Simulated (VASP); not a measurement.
# Ta5Si3N (P6_3/mcm) in VASP: single point with r2SCAN

Aim: the single point of Ta5Si3N with r2SCAN.

Program: VASP 6.6.1. These are calculated values, not measurements. Logs are shortened: lines on timing, memory, paths and dates and some standing lists are left out, and cuts for length are marked.

## 1. The cell of the first run

The structure is hexagonal, space group P6_3/mcm (No. 193). Conventional cell: a = 7.649 Å, b = 7.649 Å, c = 5.591 Å, α = 90.00°, β = 90.00°, γ = 120.00°. Within 3.1 Å of Ta (site symmetry m2m) lie 2 N at 2.25 Å and 5 Si at 2.69 to 3.10 Å and 2 Ta at 3.06 Å. Ta (site symmetry 32) has 6 Si at 2.71 Å and 8 Ta at 2.80 to 3.33 Å within 3.6 Å. Si (site symmetry m2m) has 9 Ta at 2.69 to 3.10 Å and 2 Si at 3.15 Å and 2 N at 3.40 Å within 3.6 Å. Within 3.0 Å of N (site symmetry -3m) lie 6 Ta at 2.25 Å and 2 N at 2.80 Å.

## 2. Single point, r2SCAN (15.74 Å³/atom)

Contents of POSCAR:

```
Ta5Si3N
1.0
    7.6485070594      0.0000000000      0.0000000000
   -3.8242535297      6.6238014145      0.0000000000
    0.0000000000      0.0000000000      5.5909227690
Ta Si N
10 6 2
Direct
    0.0000000000      0.7691361018      0.2500000000
    0.0000000000      0.2308638982      0.7500000000
    0.2308638982      0.2308638982      0.2500000000
    0.7691361018      0.7691361018      0.7500000000
    0.7691361018      0.0000000000      0.2500000000
    0.2308638982      0.0000000000      0.7500000000
    0.6666666667      0.3333333333      0.0000000000
    0.3333333333      0.6666666667      0.0000000000
    0.3333333333      0.6666666667      0.5000000000
    0.6666666667      0.3333333333      0.5000000000
    0.0000000000      0.4053449066      0.2500000000
    0.0000000000      0.5946550934      0.7500000000
    0.5946550934      0.5946550934      0.2500000000
    0.4053449066      0.4053449066      0.7500000000
    0.4053449066      0.0000000000      0.2500000000
    0.5946550934      0.0000000000      0.7500000000
    0.0000000000      0.0000000000      0.0000000000
    0.0000000000      0.0000000000      0.5000000000
```

Contents of INCAR.step1:

```
SYSTEM = Ta5Si3N
PREC     = Accurate       ! precision mode
ENCUT    = 520            ! plane-wave cutoff, eV
ISMEAR   = 0              ! smearing method
SIGMA    = 0.1            ! smearing width, eV
LREAL    = Auto         
LASPH    = .True.         ! aspherical terms in the spheres
NELM     = 100            ! most SCF steps
NBANDS   = 87             ! bands
GGA      = PE             ! functional
ALGO     = Normal         ! electronic algorithm
EDIFF    = 1E-4           ! SCF threshold, eV
LWAVE    = .True.         ! write WAVECAR
LCHARG   = .False.        ! write CHGCAR
KPAR     = 4
```

Contents of INCAR.step2:

```
SYSTEM = Ta5Si3N
PREC     = Accurate       ! precision mode
ENCUT    = 520            ! plane-wave cutoff, eV
EDIFF    = 1E-7           ! SCF threshold, eV
ISMEAR   = 0              ! smearing method
SIGMA    = 0.1            ! smearing width, eV
LREAL    = Auto         
LASPH    = .True.         ! aspherical terms in the spheres
NELM     = 100            ! most SCF steps
ALGO     = Normal         ! electronic algorithm
ISIF     = 2              ! what is computed and relaxed
LWAVE    = .False.        ! write WAVECAR
LCHARG   = .True.         ! write CHGCAR
METAGGA  = R2SCAN         ! meta-GGA
LMIXTAU  = .True.       
LVHAR    = .True.       
NBANDS   = 87             ! bands
ISTART   = 1            
KPAR     = 4
```

Contents of KPOINTS:

```
regular mesh
0
Gamma
  6 6 8
  0 0 0
```

Potentials or basis: VASP PAW PBE potentials, release 64 (Ta_pv, Si, N).

Started as:

```console
$ cat potpaw_PBE.64/Ta_pv/POTCAR potpaw_PBE.64/Si/POTCAR potpaw_PBE.64/N/POTCAR > POTCAR
$ cp INCAR.step1 INCAR
$ mpirun -np 4 vasp_std > vasp.out
$ cp INCAR.step2 INCAR
$ mpirun -np 4 vasp_std > vasp.out
```

OUTCAR:

```text
SYSTEM = Ta5Si3N
   PREC = Accurate
   ENCUT = 520
   EDIFF = 1E-7
   ISMEAR = 0
   LREAL = Auto
   LASPH = .True.
   NELM = 100
   ISIF = 2
   METAGGA = R2SCAN
   ISTART = 1

 ion  position               nearest neighbor table
   1  0.000  0.769  0.250-  17 2.25  18 2.25  13 2.69  15 2.69  11 2.78   5 3.06   3 3.06  12 3.10
                            12 3.10   4 3.31   4 3.31   6 3.31   6 3.31   9 3.33   8 3.33  10 3.33
   2  0.000  0.231  0.750-  17 2.25  18 2.25  14 2.69  16 2.69  12 2.78   6 3.06   4 3.06  11 3.10
                            11 3.10   3 3.31   3 3.31   5 3.31   5 3.31  10 3.33   7 3.33   8 3.33
   3  0.231  0.231  0.250-  17 2.25  18 2.25  11 2.69  15 2.69  13 2.78   5 3.06   1 3.06  14 3.10
                            14 3.10   2 3.31   2 3.31   6 3.31   6 3.31  10 3.33   7 3.33   8 3.33
   4  0.769  0.769  0.750-  17 2.25  18 2.25  12 2.69  16 2.69  14 2.78   6 3.06   2 3.06  13 3.10
                            13 3.10   1 3.31   1 3.31   5 3.31   5 3.31   9 3.33   8 3.33  10 3.33
   5  0.769  0.000  0.250-  17 2.25  18 2.25  11 2.69  13 2.69  15 2.78   3 3.06   1 3.06  16 3.10
                            16 3.10   4 3.31   2 3.31   4 3.31   2 3.31  10 3.33   7 3.33   8 3.33
   6  0.231  0.000  0.750-  17 2.25  18 2.25  12 2.69  14 2.69  16 2.78   4 3.06   2 3.06  15 3.10
                            15 3.10   1 3.31   1 3.31   3 3.31   3 3.31   9 3.33   8 3.33  10 3.33
   7  0.667  0.333  0.000-  11 2.71  16 2.71  12 2.71  15 2.71  14 2.71  13 2.71  10 2.80  10 2.80
                             2 3.33   5 3.33   6 3.33   1 3.33   3 3.33   4 3.33
   8  0.333  0.667  0.000-  12 2.71  15 2.71  11 2.71  16 2.71  13 2.71  14 2.71   9 2.80   9 2.80
                             1 3.33   6 3.33   5 3.33   2 3.33   4 3.33   3 3.33
   9  0.333  0.667  0.500-  12 2.71  15 2.71  11 2.71  16 2.71  13 2.71  14 2.71   8 2.80   8 2.80
                             1 3.33   6 3.33   5 3.33   2 3.33   4 3.33   3 3.33
  10  0.667  0.333  0.500-  11 2.71  16 2.71  12 2.71  15 2.71  14 2.71  13 2.71   7 2.80   7 2.80
                             2 3.33   5 3.33   6 3.33   1 3.33   3 3.33   4 3.33
  11  0.000  0.405  0.250-   3 2.69   5 2.69   7 2.71  10 2.71   9 2.71   8 2.71   1 2.78   2 3.10
                             2 3.10  12 3.15  12 3.15
  12  0.000  0.595  0.750-   4 2.69   6 2.69   8 2.71   9 2.71   7 2.71  10 2.71   2 2.78   1 3.10
                             1 3.10  11 3.15  11 3.15
  13  0.595  0.595  0.250-   1 2.69   5 2.69   8 2.71   9 2.71   7 2.71  10 2.71   3 2.78   4 3.10
                             4 3.10  14 3.15  14 3.15
  14  0.405  0.405  0.750-   2 2.69   6 2.69   7 2.71  10 2.71   9 2.71   8 2.71   4 2.78   3 3.10
                             3 3.10  13 3.15  13 3.15
  15  0.405  0.000  0.250-   1 2.69   3 2.69   8 2.71   9 2.71   7 2.71  10 2.71   5 2.78   6 3.10
                             6 3.10  16 3.15  16 3.15
  16  0.595  0.000  0.750-   2 2.69   4 2.69   7 2.71  10 2.71   9 2.71   8 2.71   6 2.78   5 3.10
                             5 3.10  15 3.15  15 3.15
  17  0.000  0.000  0.000-   5 2.25   6 2.25   3 2.25   4 2.25   1 2.25   2 2.25
  18  0.000  0.000  0.500-   5 2.25   6 2.25   3 2.25   4 2.25   1 2.25   2 2.25

  LATTYP: Found a hexagonal cell.
 ALAT       =     7.6485070594
 C/A-ratio  =     0.7309822329

  Lattice vectors:

 A1 = (   7.6485070594,   0.0000000000,   0.0000000000)
 A2 = (  -3.8242535297,   6.6238014145,   0.0000000000)
 A3 = (   0.0000000000,   0.0000000000,   5.5909227690)

Analysis of symmetry for initial positions (statically):
=====================================================================
 Subroutine PRICEL returns:
 Original cell was already a primitive cell.

 Routine SETGRP: Setting up the symmetry group for a
 hexagonal supercell.

 Subroutine GETGRP returns: Found 24 space group operations
 (whereof 12 operations were pure point group operations)
 out of a pool of 24 trial point group operations.

The static configuration has the point symmetry D_3d.
 The point group associated with its full space group is D_6h.

Analysis of symmetry for dynamics (positions and initial velocities):
=====================================================================
 Subroutine PRICEL returns:
 Original cell was already a primitive cell.

 Routine SETGRP: Setting up the symmetry group for a
 hexagonal supercell.

 Subroutine GETGRP returns: Found 24 space group operations
 (whereof 12 operations were pure point group operations)
 out of a pool of 24 trial point group operations.

The dynamic configuration has the point symmetry D_3d.
 The point group associated with its full space group is D_6h.

 Subroutine INISYM returns: Found 24 space group operations
 (whereof 12 operations are pure point group operations),
 and found     1 'primitive' translations

----------------------------------------------------------------------------------------

                                     Primitive cell

  volume of cell :     283.2484

  direct lattice vectors                    reciprocal lattice vectors
     7.648507059  0.000000000  0.000000000     0.130744470  0.075485355  0.000000000
    -3.824253530  6.623801414  0.000000000     0.000000000  0.150970710  0.000000000
[... 69 lines left out ...]

 Found     35 irreducible k-points:

 Following reciprocal coordinates:
            Coordinates               Weight
  0.000000  0.000000  0.000000      1.000000
  0.166667  0.000000  0.000000      6.000000
  0.333333  0.000000  0.000000      6.000000
  0.500000  0.000000  0.000000      3.000000
  0.166667  0.166667  0.000000      6.000000
  0.333333  0.166667  0.000000     12.000000
[... 16 lines left out ...]
  0.166667  0.000000  0.375000     12.000000
  0.333333  0.000000  0.375000     12.000000
 [... further k-points ...]
   k-points           NKPTS =     35   k-points in BZ     NKDIM =     35   number of bands    NBANDS=     87
   number of dos      NEDOS =    301   number of ions     NIONS =     18
   total plane-waves  NPLWV = 151200
   dimension x,y,z NGX =    60 NGY =   60 NGZ =   42
   dimension x,y,z NGXF=   120 NGYF=  120 NGZF=   84
   ions per type =              10   6   2
   NGX,Y,Z   is equivalent  to a cutoff of  13.04, 13.04, 12.49 a.u.
   NGXF,Y,Z  is equivalent  to a cutoff of  26.08, 26.08, 24.98 a.u.
 SYSTEM =  Ta5Si3N
   PREC   = accura    normal or accurate (medium, high low for compatibility)
   ISTART =      1    job   : 0-new  1-cont  2-samecut
   ICHARG =      0    charge: 1-file 2-atom 10-const
   ISPIN  =      1    spin polarized calculation?
   LNONCOLLINEAR =      F non collinear calculations
   LSORBIT =      F    spin-orbit coupling
   LASPH  =      T    aspherical Exc in radial PAW
   ENCUT  =  520.0 eV  38.22 Ry    6.18 a.u.  14.22 14.22 10.40*2*pi/ulx,y,z
   NELM   =    100;   NELMIN=  2; NELMDL=  0     # of ELM steps
   EDIFF  = 0.1E-06   stopping-criterion for ELM
   LREAL  =      T    real-space projection
   EDIFFG = 0.1E-05   stopping-criterion for IOM
   NSW    =      0    number of steps for IOM
   IBRION =     -1    ionic relax: 0-MD 1-quasi-New 2-CG
   NFREE  =      0    steps in history (QN), initial steepest desc. (CG)
   ISIF   =      2    stress and relaxation
   ISYM   =      2    0-nonsym 1-usesym 2-fastsym
   POTIM  = 0.5000    time-step for ionic-motion
   TEBEG  =    0.0;   TEEND  =   0.0 temperature during run
   PSTRESS=    0.0 pullay stress
   NELECT =     144.0000    total number of electrons
   NUPDOWN=      -1.0000    fix difference up-down
   EMIN   =  10.00;   EMAX   =-10.00  energy-range for DOS
   EFERMI =   0.00;   METHOD = LEGACY
   ISMEAR =     0;   SIGMA  =   0.10  broadening in eV -4-tet -1-fermi 0-gaus
   EFERMI_NEDOS =   21; number of points for ismear=-14 and -15
   IALGO  =     38    algorithm
   IMIX   =      4    mixing-type and parameters
     AMIX     =   0.40;   BMIX     =  1.00
     AMIX_MAG =   1.60;   BMIX_MAG =  1.00
  volume/ion in A,a.u.               =      15.74       106.19
  Fermi-wavevector in a.u.,A,eV,Ry     =   1.306592  2.469100 23.227613  1.707181
  Thomas-Fermi vector in A             =   2.437383
   LORBIT       =      0    0 simple, 1 ext, 2 COOP (PROOUT), +10 PAW based schemes
   METAGGA = R2SCAN    functional components
   LHFCALC =     F    Hartree Fock is set to
   AEXX    =    0.0000 exact exchange contribution
   IVDW    =     0    specifies the selected vdW correction
   LEPSILON=     F    determine dielectric tensor
   LRPA    =     F    only Hartree local field effects (RPA)
 non-spin polarized calculation
 Gauss-broadening in eV      SIGMA  =   0.10
  energy-cutoff  :      520.00
  volume of cell :      283.25
 maximum number of plane-waves:      7662
 NGX is ok and might be reduce to    60
   NGX = 29   NGY = 29   NGZ = 21

 number of electron     143.9999988 magnetization

 Free energy of the ion-electron system (eV)
  ---------------------------------------------------
  ext. energy  EPLUGINS =         0.00000000
  ---------------------------------------------------
  free energy    TOTEN  =      -568.54363695 eV

  energy without entropy =     -568.51320534  energy(sigma->0) =     -568.52842115

 E-fermi :   7.6288     XC(G=0): -13.0817

 val. band max:        7.6282995391   @ k =   0.0000   0.0000   0.5000
 cond. band min:       7.6307368753   @ k =   0.3333   0.1667   0.3750
 fundamental gap:      0.0024373362
 Fermi energy:         7.6287844382

 k-point     1 :       0.0000    0.0000    0.0000
  band No.  band energies     occupation
      1     -29.3138      2.00000
      2     -29.2511      2.00000
      3     -29.2183      2.00000
      4     -29.1143      2.00000
      5     -29.1143      2.00000
      6     -29.0308      2.00000
[... 2077 lines left out ...]
     83       9.3342      0.00000
     84       9.6641      0.00000

 [... further k-points ...]

 [bands above 84 left out]

------------------------ aborting loop because EDIFF is reached ----------------------------------------

  FORCE on cell =-STRESS in cart. coord.  units (eV):
  Direction    XX          YY          ZZ          XY          YZ          ZX
  --------------------------------------------------------------------------------------
  -------------------------------------------------------------------------------------
  Total      -31.9450381    -31.9450381    -31.6264347      0.0000000     -0.0000000      0.0000000
  in kB     -180.6951617   -180.6951617   -178.8930010      0.0000000     -0.0000000      0.0000000
  external PRESSURE =    -180.0944415 kB  Pullay stress =       0.0000000 kB

 VOLUME and BASIS-vectors are now :
 -----------------------------------------------------------------------------
  energy-cutoff  :      520.00
  volume of cell :      283.25
      direct lattice vectors                 reciprocal lattice vectors
     7.648507059  0.000000000  0.000000000     0.130744470  0.075485355  0.000000000
    -3.824253530  6.623801414  0.000000000     0.000000000  0.150970710  0.000000000
     0.000000000  0.000000000  5.590922769     0.000000000  0.000000000  0.178861351

 POSITION                                       TOTAL-FORCE (eV/Angst)
 -----------------------------------------------------------------------------------
     -2.94137      5.09460      1.39773         0.017984     -0.031150     -0.000000
     -0.88288      1.52920      4.19319        -0.017984      0.031150     -0.000000
      0.88288      1.52920      1.39773         0.017984      0.031150     -0.000000
      2.94137      5.09460      4.19319        -0.017984     -0.031150      0.000000
      5.88274      0.00000      1.39773        -0.035969     -0.000000      0.000000
      1.76576      0.00000      4.19319         0.035969     -0.000000     -0.000000
[... 10 lines left out ...]
      0.00000      0.00000      0.00000        -0.000000     -0.000000     -0.000000
      0.00000      0.00000      2.79546        -0.000000     -0.000000     -0.000000
 -----------------------------------------------------------------------------------
    total drift:                                0.000000     -0.000000     -0.000000

  FREE ENERGIE OF THE ION-ELECTRON SYSTEM (eV)
  ---------------------------------------------------
  free  energy   TOTEN  =      -568.5436369524 eV

  energy  without entropy=     -568.5132053412  energy(sigma->0) =     -568.52842115
```

Wall time 34 min (4 MPI ranks of Oxide Virtual Turin-like, shared host); peak memory 0.78 GiB.

What came out:

| Item | Value |
| --- | --- |
| Free energy | -568.5436 eV |
| Pressure | -18.0 GPa |
| Largest force | 0.036 eV/Å |
| Band gap on the k mesh | zero (bands 72 and 73 overlap by 1.57 eV) |

Forces on the atoms (eV/Å):
```
Ta   0.018 -0.031  0.000
Ta  -0.018  0.031  0.000
Ta   0.018  0.031  0.000
Ta  -0.018 -0.031  0.000
Ta  -0.036  0.000  0.000
Ta   0.036  0.000  0.000
Ta   0.000  0.000  0.000
Ta   0.000  0.000  0.000
Ta   0.000  0.000  0.000
Ta   0.000  0.000  0.000
Si   0.000  0.001  0.000
Si   0.000 -0.001  0.000
Si   0.000 -0.001  0.000
Si   0.000  0.001  0.000
Si   0.001  0.000  0.000
Si  -0.001  0.000  0.000
N    0.000  0.000  0.000
N    0.000  0.000  0.000
```

Stress tensor (GPa, compression positive):
```
-18.07   0.00   0.00
  0.00 -18.07   0.00
  0.00   0.00 -17.89
```

Caveat: the cell stands under tension; the PAW data sets were made with another functional, which shifts forces and pressure a little; spin-orbit coupling is left out, which moves the levels of the heavy elements.
